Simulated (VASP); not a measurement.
# Ti11In4 (a cell with a defect) in VASP: single point with PBEsol

Aim: the single point of Ti11In4 (a cell with a defect) with PBEsol.

Program: VASP 6.6.1. These are calculated values, not measurements. Logs are shortened: lines on timing, memory, paths and dates and some standing lists are left out, and cuts for length are marked.

## Step 1: The cell of the first run

The cell holds a defect, 15 atoms: a = 9.393 Å, b = 9.393 Å, c = 4.697 Å, α = 60.00°, β = 60.00°, γ = 60.00°.

## Step 2: Single point, PBEsol

INCAR reads:

```
SYSTEM = Ti11In4
PREC = Accurate ; ENCUT = 400
EDIFF = 1E-6 ; ISMEAR = 0
SIGMA = 0.1 ; LREAL = .FALSE.
LASPH = .TRUE. ; NELM = 120
ALGO = Normal ; ISIF = 2
LWAVE = .FALSE. ; LCHARG = .FALSE.
GGA = PS ; NBANDS = 105
GGA_COMPAT = .FALSE.
```

KPOINTS reads:

```
Automatic mesh
0
G
  3 3 3
  0 0 0
```

POSCAR reads:

```
Ti11In4
1.0
    0.0000000000      6.6421160000      6.6421160000
    6.6421160000      0.0000000000      6.6421160000
    3.3210580000      3.3210580000      0.0000000000
Ti In
11 4
Direct
    0.3750000000      0.3750000000      0.7500000000
    0.0000000000      0.0000000000      0.0000000000
    0.3750000000      0.8750000000      0.7500000000
    0.0000000000      0.5000000000      0.0000000000
    0.1250000000      0.6250000000      0.2500000000
    0.8750000000      0.3750000000      0.7500000000
    0.5000000000      0.0000000000      0.0000000000
    0.6250000000      0.1250000000      0.2500000000
    0.8750000000      0.8750000000      0.7500000000
    0.5000000000      0.5000000000      0.0000000000
    0.6250000000      0.6250000000      0.2500000000
    0.2500000000      0.2500000000      0.5000000000
    0.2500000000      0.7500000000      0.5000000000
    0.7500000000      0.2500000000      0.5000000000
    0.7500000000      0.7500000000      0.5000000000
```

Potentials or basis: VASP PAW PBE potentials, release 64 (Ti_sv, In_d).

On the command line:

```bash
$ cat potpaw_PBE.64/Ti_sv/POTCAR potpaw_PBE.64/In_d/POTCAR > POTCAR
$ mpirun -np 1 vasp_std > vasp.out
```

OUTCAR:

```text
SYSTEM = Ti11In4
   PREC = Accurate
   ENCUT = 400
   EDIFF = 1E-6
   ISMEAR = 0
   LREAL = .FALSE.
   LASPH = .TRUE.
   NELM = 120
   ISIF = 2
   GGA = PS

 ion  position               nearest neighbor table
   1  0.375  0.375  0.750-  12 2.88   4 2.88   7 2.88  13 2.88  14 2.88  10 2.88  12 2.88  10 2.88

   2  0.000  0.000  0.000-   9 2.88   3 2.88   5 2.88   6 2.88   8 2.88   9 2.88  13 3.32  14 3.32
                            15 3.32  12 3.32  13 3.32  14 3.32
   3  0.375  0.875  0.750-  13 2.88   2 2.88  10 2.88  12 2.88  15 2.88   7 2.88   7 2.88  13 2.88

   4  0.000  0.500  0.000-   6 2.88   1 2.88   9 2.88  11 2.88   5 2.88   6 2.88   5 2.88  14 3.32
                            15 3.32  12 3.32  12 3.32  13 3.32  15 3.32
   5  0.125  0.625  0.250-   4 2.88   2 2.88  10 2.88  12 2.88  15 2.88  13 2.88   4 2.88  13 2.88

   6  0.875  0.375  0.750-  14 2.88   2 2.88  10 2.88  12 2.88  15 2.88   4 2.88   4 2.88  14 2.88

   7  0.500  0.000  0.000-   3 2.88   1 2.88   9 2.88  11 2.88   8 2.88   8 2.88   3 2.88  13 3.32
                            15 3.32  12 3.32  12 3.32  14 3.32  15 3.32
   8  0.625  0.125  0.250-   7 2.88   2 2.88  10 2.88  12 2.88  15 2.88  14 2.88   7 2.88  14 2.88

   9  0.875  0.875  0.750-  15 2.88   4 2.88   7 2.88  13 2.88  14 2.88   2 2.88  15 2.88   2 2.88

  10  0.500  0.500  0.000-   1 2.88   3 2.88   5 2.88   6 2.88   8 2.88  11 2.88  11 2.88   1 2.88
                            13 3.32  14 3.32  12 3.32  13 3.32  14 3.32  15 3.32
  11  0.625  0.625  0.250-  10 2.88   4 2.88   7 2.88  13 2.88  14 2.88  15 2.88  15 2.88  10 2.88

  12  0.250  0.250  0.500-   3 2.88   5 2.88   6 2.88   8 2.88   1 2.88   1 2.88   7 3.32   2 3.32
                             4 3.32   4 3.32   7 3.32  10 3.32
  13  0.250  0.750  0.500-   5 2.88   1 2.88   9 2.88  11 2.88   3 2.88   5 2.88   3 2.88  10 3.32
                             2 3.32   2 3.32   4 3.32   7 3.32  10 3.32
  14  0.750  0.250  0.500-   8 2.88   1 2.88   9 2.88  11 2.88   6 2.88   8 2.88   6 2.88  10 3.32
                             2 3.32   2 3.32   4 3.32   7 3.32  10 3.32
  15  0.750  0.750  0.500-  11 2.88   3 2.88   5 2.88   6 2.88   8 2.88   9 2.88  11 2.88   9 2.88
                            10 3.32   4 3.32   2 3.32   4 3.32   7 3.32   7 3.32

  LATTYP: Found a base centered orthorhombic cell.
 ALAT       =     9.3933705301
 B/A-ratio  =     1.4142135624
 C/A-ratio  =     0.5000000000

  Lattice vectors:

 A1 = (  -3.3210580000,   3.3210580000,  -6.6421160000)
 A2 = (  -3.3210580000,   3.3210580000,   6.6421160000)
 A3 = (   3.3210580000,   3.3210580000,   0.0000000000)

Analysis of symmetry for initial positions (statically):
=====================================================================
 Subroutine PRICEL returns:
 Original cell was already a primitive cell.

 Routine SETGRP: Setting up the symmetry group for a
 base centered orthorhombic supercell.

 Subroutine GETGRP returns: Found  4 space group operations
 (whereof  4 operations were pure point group operations)
 out of a pool of  8 trial point group operations.

The static configuration has the point symmetry C_2v.

Analysis of symmetry for dynamics (positions and initial velocities):
=====================================================================
 Subroutine PRICEL returns:
 Original cell was already a primitive cell.

 Routine SETGRP: Setting up the symmetry group for a
 base centered orthorhombic supercell.

 Subroutine GETGRP returns: Found  4 space group operations
 (whereof  4 operations were pure point group operations)
 out of a pool of  8 trial point group operations.

The dynamic configuration has the point symmetry C_2v.

 Subroutine INISYM returns: Found  4 space group operations
 (whereof  4 operations are pure point group operations),
 and found     1 'primitive' translations

----------------------------------------------------------------------------------------

                                     Primitive cell

  volume of cell :     293.0349

  direct lattice vectors                    reciprocal lattice vectors
     0.000000000  6.642116000  6.642116000    -0.075277216  0.075277216  0.075277216
     6.642116000  0.000000000  6.642116000     0.075277216 -0.075277216  0.075277216
     3.321058000  3.321058000  0.000000000     0.150554432  0.150554432 -0.150554432

  length of vectors
     9.393370530  9.393370530  4.696685265     0.130383963  0.130383963  0.260767925

  position of ions in fractional coordinates (direct lattice)
     0.375000000  0.375000000  0.750000000
     0.000000000  0.000000000  0.000000000
     0.375000000  0.875000000  0.750000000
     0.000000000  0.500000000  0.000000000
     0.125000000  0.625000000  0.250000000
     0.875000000  0.375000000  0.750000000
     0.500000000  0.000000000  0.000000000
     0.625000000  0.125000000  0.250000000
     0.875000000  0.875000000  0.750000000
     0.500000000  0.500000000  0.000000000
     0.625000000  0.625000000  0.250000000
     0.250000000  0.250000000  0.500000000
     0.250000000  0.750000000  0.500000000
     0.750000000  0.250000000  0.500000000
     0.750000000  0.750000000  0.500000000

  ion indices of the primitive-cell ions
   primitive index   ion index
                 1           1
                 2           2
                 3           3
                 4           4
                 5           5
                 6           6
                 7           7
                 8           8
                 9           9
                10          10
                11          11
                12          12
                13          13
                14          14
                15          15

----------------------------------------------------------------------------------------

 KPOINTS: Automatic mesh

Automatic generation of k-mesh.
 Grid dimensions read from file:
 generate k-points for:    3    3    3

 Generating k-lattice:

  Cartesian coordinates                     Fractional coordinates (reciprocal lattice)
    -0.025092405  0.025092405  0.025092405     0.333333333  0.000000000  0.000000000
     0.025092405 -0.025092405  0.025092405     0.000000000  0.333333333  0.000000000
     0.050184811  0.050184811 -0.050184811     0.000000000  0.000000000  0.333333333

  Length of vectors
     0.043461321  0.043461321  0.086922642

  Shift w.r.t. Gamma in fractional coordinates (k-lattice)
     0.000000000  0.000000000  0.000000000

 Subroutine IBZKPT returns following result:
 ===========================================

 Found      8 irreducible k-points:

 Following reciprocal coordinates:
            Coordinates               Weight
  0.000000  0.000000  0.000000      1.000000
  0.333333  0.000000  0.000000      4.000000
  0.333333  0.333333  0.000000      2.000000
 -0.333333  0.333333  0.000000      2.000000
  0.000000  0.000000  0.333333      4.000000
  0.333333  0.000000  0.333333      8.000000
 -0.333333  0.000000  0.333333      4.000000
  0.333333  0.333333  0.333333      2.000000
   k-points           NKPTS =      8   k-points in BZ     NKDIM =      8   number of bands    NBANDS=    105
   number of dos      NEDOS =    301   number of ions     NIONS =     15
   total plane-waves  NPLWV = 131072
   dimension x,y,z NGX =    64 NGY =   64 NGZ =   32
   dimension x,y,z NGXF=   128 NGYF=  128 NGZF=   64
   ions per type =              11   4
   NGX,Y,Z   is equivalent  to a cutoff of  11.33, 11.33, 11.33 a.u.
   NGXF,Y,Z  is equivalent  to a cutoff of  22.65, 22.65, 22.65 a.u.
 SYSTEM =  Ti11In4
   PREC   = accura    normal or accurate (medium, high low for compatibility)
   ISTART =      0    job   : 0-new  1-cont  2-samecut
   ICHARG =      2    charge: 1-file 2-atom 10-const
   ISPIN  =      1    spin polarized calculation?
   LNONCOLLINEAR =      F non collinear calculations
   LSORBIT =      F    spin-orbit coupling
   LASPH  =      T    aspherical Exc in radial PAW
   ENCUT  =  400.0 eV  29.40 Ry    5.42 a.u.  15.32 15.32  7.66*2*pi/ulx,y,z
   NELM   =    120;   NELMIN=  2; NELMDL= -5     # of ELM steps
   EDIFF  = 0.1E-05   stopping-criterion for ELM
   LREAL  =      F    real-space projection
   EDIFFG = 0.1E-04   stopping-criterion for IOM
   NSW    =      0    number of steps for IOM
   IBRION =     -1    ionic relax: 0-MD 1-quasi-New 2-CG
   NFREE  =      0    steps in history (QN), initial steepest desc. (CG)
   ISIF   =      2    stress and relaxation
   ISYM   =      2    0-nonsym 1-usesym 2-fastsym
   POTIM  = 0.5000    time-step for ionic-motion
   TEBEG  =    0.0;   TEEND  =   0.0 temperature during run
   PSTRESS=    0.0 pullay stress
   NELECT =     184.0000    total number of electrons
   NUPDOWN=      -1.0000    fix difference up-down
   EMIN   =  10.00;   EMAX   =-10.00  energy-range for DOS
   EFERMI =   0.00;   METHOD = LEGACY
   ISMEAR =     0;   SIGMA  =   0.10  broadening in eV -4-tet -1-fermi 0-gaus
   EFERMI_NEDOS =   21; number of points for ismear=-14 and -15
   IALGO  =     38    algorithm
   IMIX   =      4    mixing-type and parameters
     AMIX     =   0.40;   BMIX     =  1.00
     AMIX_MAG =   1.60;   BMIX_MAG =  1.00
  volume/ion in A,a.u.               =      19.54       131.83
  Fermi-wavevector in a.u.,A,eV,Ry     =   1.401870  2.649150 26.738695  1.965239
  Thomas-Fermi vector in A             =   2.524688
   LORBIT       =      0    0 simple, 1 ext, 2 COOP (PROOUT), +10 PAW based schemes
   GGA     = PS    functional components
   LHFCALC =     F    Hartree Fock is set to
   AEXX    =    0.0000 exact exchange contribution
   IVDW    =     0    specifies the selected vdW correction
   LEPSILON=     F    determine dielectric tensor
   LRPA    =     F    only Hartree local field effects (RPA)
 non-spin polarized calculation
 Gauss-broadening in eV      SIGMA  =   0.10
  energy-cutoff  :      400.00
  volume of cell :      293.03
 maximum number of plane-waves:      5401
 NGX is ok and might be reduce to    64
   NGX = 31   NGY = 31   NGZ = 15

 number of electron     184.0000076 magnetization

 Free energy of the ion-electron system (eV)
  ---------------------------------------------------
  ext. energy  EPLUGINS =         0.00000000
  ---------------------------------------------------
  free energy    TOTEN  =      -102.29424836 eV

  energy without entropy =     -102.11878048  energy(sigma->0) =     -102.20651442

 E-fermi :   7.7830     XC(G=0): -11.2284

 val. band max:        7.7753530252   @ k =   0.3333   0.0000   0.3333
 cond. band min:       7.7862069275   @ k =  -0.3333   0.3333   0.0000
 fundamental gap:      0.0108539023
 Fermi energy:         7.7830407314

 k-point     1 :       0.0000    0.0000    0.0000
  band No.  band energies     occupation
      1     -48.8434      2.00000
      2     -48.7949      2.00000
      3     -48.7905      2.00000
      4     -48.7468      2.00000
      5     -48.7274      2.00000
      6     -48.6817      2.00000
[... 96 lines left out ...]
    103       8.8644      0.00000
    104       8.9397      0.00000

 k-point     2 :       0.3333    0.0000    0.0000
  band No.  band energies     occupation
      1     -48.8428      2.00000
      2     -48.7960      2.00000
      3     -48.7898      2.00000
      4     -48.7462      2.00000
      5     -48.7275      2.00000
      6     -48.6824      2.00000
[... 634 lines left out ...]
 k-point     8 :       0.3333    0.3333    0.3333
  band No.  band energies     occupation
      1     -48.8393      2.00000
      2     -48.7918      2.00000
      3     -48.7868      2.00000
      4     -48.7450      2.00000
      5     -48.7306      2.00000
      6     -48.6807      2.00000
[... 96 lines left out ...]
    103       8.7192      0.00000
    104       8.8415      0.00000
 [bands above 104 left out]

------------------------ aborting loop because EDIFF is reached ----------------------------------------

  FORCE on cell =-STRESS in cart. coord.  units (eV):
  Direction    XX          YY          ZZ          XY          YZ          ZX
  --------------------------------------------------------------------------------------
  -------------------------------------------------------------------------------------
  Total      -11.7799734    -11.7799734    -11.9112102      0.7166747      0.0000000      0.0000000
  in kB      -64.4073639    -64.4073639    -65.1249050      3.9184410      0.0000000      0.0000000
  external PRESSURE =     -64.6465442 kB  Pullay stress =       0.0000000 kB

 VOLUME and BASIS-vectors are now :
 -----------------------------------------------------------------------------
  energy-cutoff  :      400.00
  volume of cell :      293.03
      direct lattice vectors                 reciprocal lattice vectors
     0.000000000  6.642116000  6.642116000    -0.075277216  0.075277216  0.075277216
     6.642116000  0.000000000  6.642116000     0.075277216 -0.075277216  0.075277216
     3.321058000  3.321058000  0.000000000     0.150554432  0.150554432 -0.150554432

 POSITION                                       TOTAL-FORCE (eV/Angst)
 -----------------------------------------------------------------------------------
      4.98159      4.98159      4.98159        -0.000000      0.000000      0.381002
      0.00000      0.00000      0.00000        -0.000000      0.000000      0.279493
      8.30264      4.98159      8.30264        -0.376275      0.376275      0.036872
      3.32106      0.00000      3.32106        -0.016794      0.016794     -0.240770
      4.98159      1.66053      4.98159         0.152002     -0.152002     -0.029198
      4.98159      8.30264      8.30264         0.376275     -0.376275      0.036872
      0.00000      3.32106      3.32106         0.016794     -0.016794     -0.240770
      1.66053      4.98159      4.98159        -0.152002      0.152002     -0.029198
      8.30264      8.30264     11.62370         0.000000      0.000000     -0.436873
      3.32106      3.32106      6.64212        -0.000000      0.000000      0.137940
      4.98159      4.98159      8.30265        -0.000000      0.000000      0.122884
      3.32106      3.32106      3.32106        -0.000000      0.000000     -0.393585
      6.64212      3.32106      6.64212         0.235797     -0.235797      0.158807
      3.32106      6.64212      6.64212        -0.235797      0.235797      0.158807
      6.64212      6.64212      9.96317        -0.000000     -0.000000      0.057717
 -----------------------------------------------------------------------------------
    total drift:                                0.000000      0.000000     -0.000283

  FREE ENERGIE OF THE ION-ELECTRON SYSTEM (eV)
  ---------------------------------------------------
  free  energy   TOTEN  =      -102.2942483555 eV

  energy  without entropy=     -102.1187804797  energy(sigma->0) =     -102.20651442
```

Wall time 8.1 min (1 thread of AMD EPYC 7R43 (Zen 3), shared host); peak memory 0.34 GiB.

Results:

```
Free energy            : -102.2942 eV
Pressure               : -6.5 GPa
Largest force          : 0.533 eV/Å
Band gap on the k mesh : zero (bands 92 and 93 overlap by 0.05 eV)
```

Forces on the atoms (eV/Å):
```
Ti   0.000  0.000  0.381
Ti   0.000  0.000  0.279
Ti  -0.376  0.376  0.037
Ti  -0.017  0.017 -0.241
Ti   0.152 -0.152 -0.029
Ti   0.376 -0.376  0.037
Ti   0.017 -0.017 -0.241
Ti  -0.152  0.152 -0.029
Ti   0.000  0.000 -0.437
Ti   0.000  0.000  0.138
Ti   0.000  0.000  0.123
In   0.000  0.000 -0.394
In   0.236 -0.236  0.159
In  -0.236  0.236  0.159
In   0.000  0.000  0.058
```

Stress tensor (GPa, compression positive):
```
-6.44  0.39  0.00
 0.39 -6.44  0.00
 0.00  0.00 -6.51
```

Levels at points of the mesh, in eV from the Fermi level:
```tsv
k point	band 88	band 89	band 90	band 91	band 92	band 93	band 94	band 95	band 96	band 97
(0.00, 0.00, 0.00)	-0.27	-0.23	-0.10	-0.05	-0.02	0.01	0.01	0.03	0.11	0.28
```

Caveat: the k points lie up to 0.45 Å⁻¹ apart; the PAW data sets were made with another functional, which shifts forces and pressure a little; spin-orbit coupling is left out, which moves the levels of the heavy elements.
